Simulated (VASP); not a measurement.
A run of VASP 6.6.1 is set up as follows.

Contents of INCAR:

```
PREC = Accurate ; ENCUT = 520
EDIFF = 1E-7 ; ISMEAR = -1
SIGMA = 0.05 ; LREAL = False
LASPH = True ; NELM = 120
ALGO = Normal ; ISIF = 2
LWAVE = False ; LCHARG = True
METAGGA = R2SCAN ; LMIXTAU = True
LELF = True ; LVHAR = True
```

KPOINTS

```
Automatic mesh
0
Gamma
  7 5 2
```

POSCAR

```
Mg3Fe
1.0
    2.9333910000      0.0000000000      0.0000000000
    0.0000000000      4.6695680000      0.0000000000
    0.0000000000      0.0000000000     10.2976440000
Fe Mg
2 6
Direct
    0.0000000000      0.0000000000      0.0794065000
    0.0000000000      0.0000000000      0.5794065000
    0.0000000000      0.5000000000      0.4289205000
    0.0000000000      0.5000000000      0.9289205000
    0.5000000000      0.5000000000      0.1600870000
    0.5000000000      0.5000000000      0.6600870000
    0.5000000000      0.0000000000      0.3315865000
    0.5000000000      0.0000000000      0.8315865000
```

Potentials or basis: VASP PAW PBE potentials, release 64 (Fe, Mg).

Command:

```bash
$ cat potpaw_PBE.64/Fe/POTCAR potpaw_PBE.64/Mg/POTCAR > POTCAR
$ mpirun -np 1 vasp_std > vasp.out
```

(1) Estimate the pressure.

(2) Predict the band gap on the k mesh.

(3) Predict the largest force.

Results:

(1) -1.8 GPa.

(2) none (metal or under the smearing width).

(3) 0.098 eV/Å.

Caveat: the PAW data sets were made with another functional, which shifts forces and pressure a little.

The r2SCAN single point behind this (8 atoms in its input) took 4.1 min of wall time on one MPI rank of AMD EPYC 9R45 (Zen 5). The host was shared with other jobs.
